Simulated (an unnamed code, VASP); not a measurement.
# ZnCl2: VASP beside the unnamed code

Wanted: the spread between two codes on one cell, functional and k mesh.

Main program and level: unnamed code; plane waves, with VASP 6.6.1 beside it; single point at RPBE.

## 1. Starting point

The cell holds 3 atoms: 1 Zn and 2 Cl. Cell: a = 11.000 Å, b = 11.500 Å, c = 17.000 Å, α = 90.0°, β = 90.0°, γ = 90.0°. Vacuum lies along a, b and c.

Structure file:

```
Zn Cl
1.0
    11.00000    0.00000    0.00000
     0.00000   11.50000    0.00000
     0.00000    0.00000   17.00000
Zn Cl
1 2
Direct
  0.50000 0.50000 0.50000
  0.50000 0.50000 0.62268
  0.50000 0.50000 0.37732
```

## 2. VASP: single point, RPBE

A single point gives forces, pressure and levels at one fixed geometry, so differences don't come from the geometry; what else differs is listed under the comparison.

Lines of VASP's logs that name or quote its potential files are left out.

INCAR

```
SYSTEM = ZnCl2
PREC = Normal
ENCUT = 300
EDIFF = 1E-05
NELM = 120
ISMEAR = 0
SIGMA = 0.01
LREAL = Auto
ALGO = Fast
GGA = RP
NBANDS = 19
LORBIT = 11
LWAVE = .FALSE.
LCHARG = .FALSE.
NCORE = 4
ISYM = 0
```

POSCAR

```
ZnCl2
1.0
   11.0000000000      0.0000000000      0.0000000000
    0.0000000000     11.5000000000      0.0000000000
    0.0000000000      0.0000000000     17.0000000000
Zn Cl
1 2
Direct
    0.5000000008      0.4999999998      0.5000000040
    0.5000000182      0.5000000283      0.6226803868
    0.4999999810      0.4999999719      0.3773195992
```

KPOINTS

```
Automatic mesh
0
Gamma
1 1 1
0 0 0
```

The projector-augmented-wave data sets are Zn and Cl (PBE family, release 64).

The run is started by

```
mpirun -np 4 vasp_gam
```

Numbers of over 12 decimals in the logs are rounded to 6 here.

Log:

```text
[banner, memory and clock lines left out]
running    4 mpi-ranks, on    1 nodes
 distrk:  each k-point on    4 cores,    1 groups
 distr:  one band on    4 cores,    1 groups

 POSCAR found type information on POSCAR ZnCl
 POSCAR found :  2 types and       3 ions
|                                                                             |
|               ----> ADVICE to this user running VASP <----                  |
|                                                                             |
|     You have a (more or less) 'small supercell' and for smaller cells       |
|     it is recommended to use the reciprocal-space projection scheme!        |
|     The real-space optimization is not efficient for small cells and it     |
|     is also less accurate ...                                               |
|     Therefore, set LREAL=.FALSE. in the INCAR file.                         |
|                                                                             |

|                                                                             |
|               ----> ADVICE to this user running VASP <----                  |
|                                                                             |
|     You enforced a specific xc type in the INCAR file but a different       |
|     [... a line on the potential file left out ...]
|     I HOPE YOU KNOW WHAT YOU ARE DOING!                                     |
|                                                                             |

 LDA part: xc-table for (Slater+PW92), standard interpolation
 POSCAR, INCAR and KPOINTS ok, starting setup
 FFT: planning ... GRIDC
 FFT: planning ... GRID_SOFT
 FFT: planning ... GRID
 WAVECAR not read
 entering main loop
       N       E                     dE             d eps       ncg     rms          rms(c)
DAV:   1     0.147613525149E+03    0.14761E+03   -0.56609E+03    54   0.516E+02
DAV:   2     0.394271390596E+02   -0.10819E+03   -0.10750E+03    65   0.144E+02
DAV:   3    -0.417003154115E+01   -0.43597E+02   -0.43546E+02    52   0.571E+01
DAV:   4    -0.797923215705E+01   -0.38092E+01   -0.38037E+01    44   0.208E+01
DAV:   5    -0.801088948749E+01   -0.31657E-01   -0.31656E-01    46   0.259E+00    0.785E+00
RMM:   6    -0.705058157129E+01    0.96031E+00   -0.19236E+00    42   0.954E+00    0.608E+00
RMM:   7    -0.692353373720E+01    0.12705E+00   -0.80066E-01    46   0.550E+00    0.253E+00
RMM:   8    -0.691578319895E+01    0.77505E-02   -0.96902E-02    47   0.215E+00    0.116E+00
RMM:   9    -0.691787146728E+01   -0.20883E-02   -0.47302E-02    43   0.167E+00    0.329E-01
RMM:  10    -0.691938867253E+01   -0.15172E-02   -0.98214E-03    50   0.638E-01    0.202E-01
RMM:  11    -0.692191479725E+01   -0.25261E-02   -0.21607E-03    44   0.337E-01    0.127E-01
RMM:  12    -0.692718591089E+01   -0.52711E-02   -0.27276E-03    50   0.245E-01    0.765E-02
RMM:  13    -0.692804486604E+01   -0.85896E-03   -0.55793E-04    50   0.119E-01    0.382E-02
RMM:  14    -0.693053020161E+01   -0.24853E-02   -0.91904E-04    48   0.140E-01    0.619E-02
RMM:  15    -0.693070173346E+01   -0.17153E-03   -0.25914E-04    47   0.616E-02    0.105E-02
RMM:  16    -0.693123173800E+01   -0.53000E-03   -0.22921E-04    43   0.569E-02    0.109E-02
RMM:  17    -0.693131383100E+01   -0.82093E-04   -0.42749E-05    42   0.332E-02    0.588E-03
RMM:  18    -0.693140269774E+01   -0.88867E-04   -0.13652E-05    39   0.164E-02    0.651E-03
RMM:  19    -0.693141000800E+01   -0.73103E-05   -0.45169E-06    35   0.903E-03
   1 F= -.69314100E+01 E0= -.69314100E+01  d E =-.282271E-16
```

OUTCAR, selected parts (step 2):

```text
ion  position               nearest neighbor table
   1  0.500  0.500  0.500-   2 2.09   3 2.09
   2  0.500  0.500  0.623-   1 2.09
   3  0.500  0.500  0.377-   1 2.09

 Found      1 irreducible k-points:

   k-points           NKPTS =      1   k-points in BZ     NKDIM =      1   number of bands    NBANDS=     19

   dimension x,y,z NGX =    48 NGY =   50 NGZ =   72
   dimension x,y,z NGXF=    96 NGYF=  100 NGZF=  144

   ENCUT  =  300.0 eV  22.05 Ry    4.70 a.u.  15.53 16.24 24.01*2*pi/ulx,y,z

   NELECT =      26.0000    total number of electrons

 k-points in reciprocal lattice and weights: Automatic mesh
   0.00000000  0.00000000  0.00000000       1.000

 average (electrostatic) potential at core
       1 -45.1397       2-100.6784       3-100.6784

 E-fermi :  -7.4484

 k-point     1 :       0.0000    0.0000    0.0000
  band No.  band energies     occupation
    ...
      9      -8.9991      2.00000
     10      -7.9782      2.00000
     11      -7.9781      2.00000
     12      -7.5065      2.00000
     13      -7.5064      2.00000
     14      -2.4148      0.00000
     15      -0.9072      0.00000
     16      -0.9014      0.00000
     17      -0.0725      0.00000
     18       0.1069      0.00000
    ...

  Total       -0.1352883     -0.1444604      0.3173338      0.0000044      0.0000054     -0.0000003
  in kB       -0.1007933     -0.1076267      0.2364218      0.0000033      0.0000041     -0.0000002
  external PRESSURE =       0.0093339 kB  Pullay stress =       0.0000000 kB

  energy-cutoff  :      300.00
  volume of cell :     2150.50
      direct lattice vectors                 reciprocal lattice vectors
    11.000000000  0.000000000  0.000000000     0.090909091  0.000000000  0.000000000
     0.000000000 11.500000000  0.000000000     0.000000000  0.086956522  0.000000000
     0.000000000  0.000000000 17.000000000     0.000000000  0.000000000  0.058823529

 POSITION                                       TOTAL-FORCE (eV/Angst)
 -----------------------------------------------------------------------------------
      5.50000      5.75000      8.50000        -0.000001     -0.000000     -0.000005
      5.50000      5.75000     10.58557         0.000002      0.000007      0.095609
      5.50000      5.75000      6.41443        -0.000001     -0.000007     -0.095605
 -----------------------------------------------------------------------------------
    total drift:                                0.000002     -0.000013      0.000001

  FREE ENERGIE OF THE ION-ELECTRON SYSTEM (eV)
  ---------------------------------------------------
  free  energy   TOTEN  =        -6.9314100080 eV

  energy  without entropy=       -6.9314100080  energy(sigma->0) =       -6.93141001

 total charge
# of ion       s       p       d       tot
------------------------------------------
    1        0.578   0.400   9.785  10.762
    2        1.605   3.525   0.000   5.130
    3        1.605   3.525   0.000   5.130
--------------------------------------------------
tot          3.787   7.449   9.785  21.021
```

The run ends at a pressure of 0.00 GPa, with forces up to 0.096 eV/Å.

## 3. The unnamed code: single point, RPBE

The unnamed code runs on its default PAW (the set named soft_2) files.

The same cell, functional, mesh and smearing now go to the unnamed code, which takes its cutoff from its data sets.

input.yaml

```yaml
crystal:
  lattice:
    - [11.0, 0.0, 0.0]
    - [0.0, 11.5, 0.0]
    - [0.0, 0.0, 17.0]
  atoms:
    - { symbol: Zn, position: [0.5000000008, 0.4999999998, 0.500000004] }
    - { symbol: Cl, position: [0.5000000182, 0.5000000283, 0.6226803868] }
    - { symbol: Cl, position: [0.499999981, 0.4999999719, 0.3773195992] }
hamiltonian:
  xc: rpbe
  pseudopotentials: { kind: paw }
kpoints:
  mp_grid: { grid: [1, 1, 1] }
scf:
  occupations: { method: gaussian, width: 0.01 }
  n_extra_bands: 4
output:
  forces: true
  eigenvalues: true
```

The run is started by

```
dft run input.yaml --threads 4 --pin off --max-ram 9216MiB --backend cpu --events-out ev --progress --plain --runs-dir out
```

Log:

```text
scf.n_extra_bands = 4 over 13 filled bands (N_el = 26.0): the run solves 17 bands
Engine: dft, aarch64-unknown-linux-gnu
Pseudopotentials: kind: paw
Pseudopotential: Zn, paw, valence charge 12, recommended cutoff 420 eV (normal), Zn.paw
Pseudopotential: Cl, paw, valence charge 7, recommended cutoff 420 eV (normal), Cl.paw
Functional definition: RPBE
  parameter kappa = 0.804
  parameter beta = 0.066725
  exchange = rpbe_x(kappa = kappa, mu = beta*pi^2/3)
  correlation = pbe_c(beta = beta)
Crystal: 3 atoms, lattice volume = 2150.500 Å³
Basis set: ecut = 420 eV, 42015 PW (Γ), exchange–correlation on 150×160×240 points (8 copies of the dense FFT grid, shifted against one another)
Bands: 17, of which v1, the nominal top of the filled ones, is band 13 counted from 1 (12 counted from 0)
Symmetry: 8 space group operations
Space group: Pmmm (ITA 47), of the structure as read, at distance tolerance 1.3e-4 Å
k-points: 1
Non-local potential: Zn, projectors of the file, l = 0: 2, l = 1: 2, l = 2: 3, l = 3: 1
Non-local potential: Cl, projectors of the file, l = 0: 2, l = 1: 2, l = 2: 2
PAW form: soft (Blöchl's): semilocal exchange-correlation on the pseudo side does not see the compensation charge
PAW frozen core: Zn, regenerated for the run's functional, and the local potential with it (the file was generated under x = pbe(κ = 0.804, μ = 0.219515), c = pbe(β = 0.066725))
PAW frozen core: Cl, regenerated for the run's functional, and the local potential with it (the file was generated under x = pbe(κ = 0.804, μ = 0.219515), c = pbe(β = 0.066725))
PAW one-centre angular grid: Zn, 590 points (default); XC on 64 Gauss nodes
PAW one-centre angular grid: Cl, 110 points (default); XC on 64 Gauss nodes
Initial density: superposition of atomic densities (neutral atoms: chi_scale 0, normalization atom), corrected by the library's trained network
Initial wavefunctions: pseudopotential atomic-orbital guess
Functional: x = rpbe, c = pbe(β = 0.066725)
SCF iter   1: F=—  HF=-5493.929152 eV  |F-HF|=—  |Δ(HF+E_count)|=         —  Δρ=8.92e-4  dr2=4.00e-2  ethr=1.77e-3  ⟨swp⟩=10.0  Hψ=122  notcnv=0
preconditioner: auto → Resta (q_TF=auto, 1.307 Å⁻¹)  ε∞=1.1  [insulator: Δε(μ)=5.150 eV  Ē_g=10.658 eV  σ=0.010 eV  W_gap=1.00  n_scr=82 (ndim 8)  ℏωp=4.1 eV  f_vac=0.914  D(μ)=0.00/eV (n_scr^D=0)  ε∞_Penn≈1.1  vacuum switching on, ρ_ref=8.2e-3 e/Å³]
SCF iter   2: F=—  HF=-5493.923069 eV  |F-HF|=—  |Δ(HF+E_count)|=   6.08e-3  Δρ=4.75e-4  dr2=6.56e-3  ethr=1.54e-4  ⟨swp⟩=4.0  Hψ=40  notcnv=0
SCF iter   3: F=—  HF=-5493.921967 eV  |F-HF|=—  |Δ(HF+E_count)|=   1.10e-3  Δρ=1.32e-4  dr2=4.99e-4  ethr=2.52e-5  ⟨swp⟩=4.0  Hψ=35  notcnv=0
SCF iter   4: F=—  HF=-5493.922454 eV  |F-HF|=—  |Δ(HF+E_count)|=   4.88e-4  Δρ=1.08e-4  dr2=1.59e-4  ethr=1.92e-6  ⟨swp⟩=4.0  Hψ=37  notcnv=0
SCF iter   5: F=—  HF=-5493.922586 eV  |F-HF|=—  |Δ(HF+E_count)|=   1.31e-4  Δρ=1.99e-5  dr2=7.33e-6  ethr=6.13e-7  ⟨swp⟩=4.0  Hψ=34  notcnv=0
SCF iter   6: F=—  HF=-5493.922419 eV  |F-HF|=—  |Δ(HF+E_count)|=   1.67e-4  Δρ=5.31e-6  dr2=4.33e-7  ethr=2.82e-8  ⟨swp⟩=4.0  Hψ=34  notcnv=0
SCF iter   7: F=-5493.922422 eV  HF=-5493.922422 eV  |F-HF|=3.04e-8  |Δ(HF+E_count)|=   3.15e-6  Δρ=6.91e-7  dr2=6.59e-9  ethr=3.85e-10  ⟨swp⟩=11.0  Hψ=89  notcnv=0
SCF 1 converged in 7 iterations: F = -5493.922422 eV  dr2 = 6.59e-9
  greatest PAW one-centre occupation: 0.988 electrons in one spin orbital (limit 2), on the Zn atom at site 0 (counted from 0), in its partial waves of l = 2
SCF converged after 7 iterations
Free energy (F): -5493.922422 eV
Harris-Foulkes:  -5493.922422 eV  (|F-HF|=3.04e-8)
Internal energy: -5493.922422 eV  (E = F + TS)
E sigma→0 (E₀):  -5493.922422 eV
Fermi energy:    -4.876933 eV
--- Per-component energies (eV) ---
  E_band       = -303.320281
  E_kinetic    = 449.041404
  E_local      = -6115.584566  (includes V_loc(G=0)·N_el)
  E_nonlocal   = 669.885622
  E_hartree    = 2687.212013
  E_xc         = -350.375190
  E_vxc        = -292.268252  (∫ρ·V_xc dr)
  E_paw        = -3157.997694  (= ΣΔE_a)
  E_vpaw       = -388.821028  (= ΣTr[D̂ρ^β])
  E_aug_tail   = -0.000185  (compensation charges beyond the density's cutoff)
  E_ewald      = 324.054022
  E_core_change = -0.157848  (= ΣΔE_core)
  E_smearing   = -0.000000  (= −TS)
  E_closure    = 0.000000  (closes the sum)
  Σ components = -5493.922422   (vs F -5493.922422, Δ=0.00e0)
--- Forces (eV/Å), atoms counted from 1 ---
  atom   1  Zn     0.00000000     0.00000000     0.00000000
  atom   2  Cl     0.00000000     0.00000000     0.04672557
  atom   3  Cl     0.00000000     0.00000000    -0.04672557
  max |Σ_I F_I| component: 6.94e-18 eV/Å
--- Band table (eV) ---
  k-point 0: bands = [... 9 lower, -7.8956, -7.8955, -7.4232, -7.4232, -2.3307, -0.8286, -0.8234, 0.0425]
```

Wall time 2.9 s (4 threads of Arm Neoverse V1, shared host); peak memory 1.1 GiB; 7.8 s of CPU time.

## 4. Differences

Known differences besides the potentials themselves: the cutoff is 420 eV in the unnamed code and 300 eV in VASP (PREC = Normal, projectors in real space); the unnamed code makes its cores anew for this functional, VASP keeps those of its PBE data sets; VASP leaves aspherical gradient terms in its spheres out (LASPH is not set), the unnamed code keeps them. Total energies have different zeros and are not compared.

Both answers:

| quantity | unnamed code | VASP | difference |
| --- | --- | --- | --- |
| gap on the k mesh (eV) | 5.092 | 5.092 | +0.001 |

Forces (eV/Å; atoms numbered as in POSCAR):

| atom | unnamed code x, y, z | VASP x, y, z |
| --- | --- | --- |
| Zn1 | 0.000, 0.000, 0.000 | 0.000, 0.000, 0.000 |
| Cl2 | 0.000, 0.000, 0.047 | 0.000, 0.000, 0.096 |
| Cl3 | 0.000, 0.000, -0.047 | 0.000, 0.000, -0.096 |

The forces differ by 23 meV/Å r.m.s., which is 51.1 % of the r.m.s. force of 0.05 eV/Å (both taken over all components).

## 5. What the set-up changes

Further runs change the set-up of one program: the unnamed code's method, potentials or start, or VASP's data sets, cutoff or form of LDA. The table gives the unnamed code less VASP for each quantity, since a change that brings one quantity closer may part another.

| run | r.m.s. force difference (meV/Å) | gap on the k mesh (eV) |
| --- | --- | --- |
| as above | 23 | 8.6e-4 |
| cores kept as stored | 24 | 7.6e-4 |
| unnamed code's larger PAW set (cutoff 900 eV) | 20 | 3.4e-4 |
| norm-conserving potentials (cutoff 1143 eV) | 11 | 0.0068 |

Wall times of the further runs, in the table's order: the unnamed code 2.5 s, the unnamed code 8.6 s and the unnamed code 9 s, on 4 threads of Arm Neoverse V1, shared host.

## 6. What came out

```json
{
 "r.m.s. force difference (single point, RPBE)": "23 meV/Å"
}
```

What this shows: The r.m.s. force difference is 23 meV/Å (single point, RPBE), beyond the 12 meV/Å picked in this series as the mark of a large difference. Single point, RPBE, the unnamed code's larger PAW set (cutoff 900 eV): the difference in gap on the k mesh goes from 8.6e-4 to 3.4e-4 eV. Single point, RPBE, norm-conserving potentials (cutoff 1143 eV): r.m.s. force difference goes from 23 to 11 meV/Å; the difference in gap on the k mesh goes from 8.6e-4 to 0.0068 eV. How closely two codes agree says nothing of how well the functional describes the real material.

[Lines on the potential files, build, host, timing and source positions are cut from VASP's logs without a mark.]

[Logs are printed without paths, hosts, clocks, repeated set-up lines and the standing remarks that a program may print on its own settings, such as how far it seeks lower states.]

[Hosts, paths, dates, database ids (printed as entryN), source tags and the programs' standing remarks are cut or masked in the printed files.]
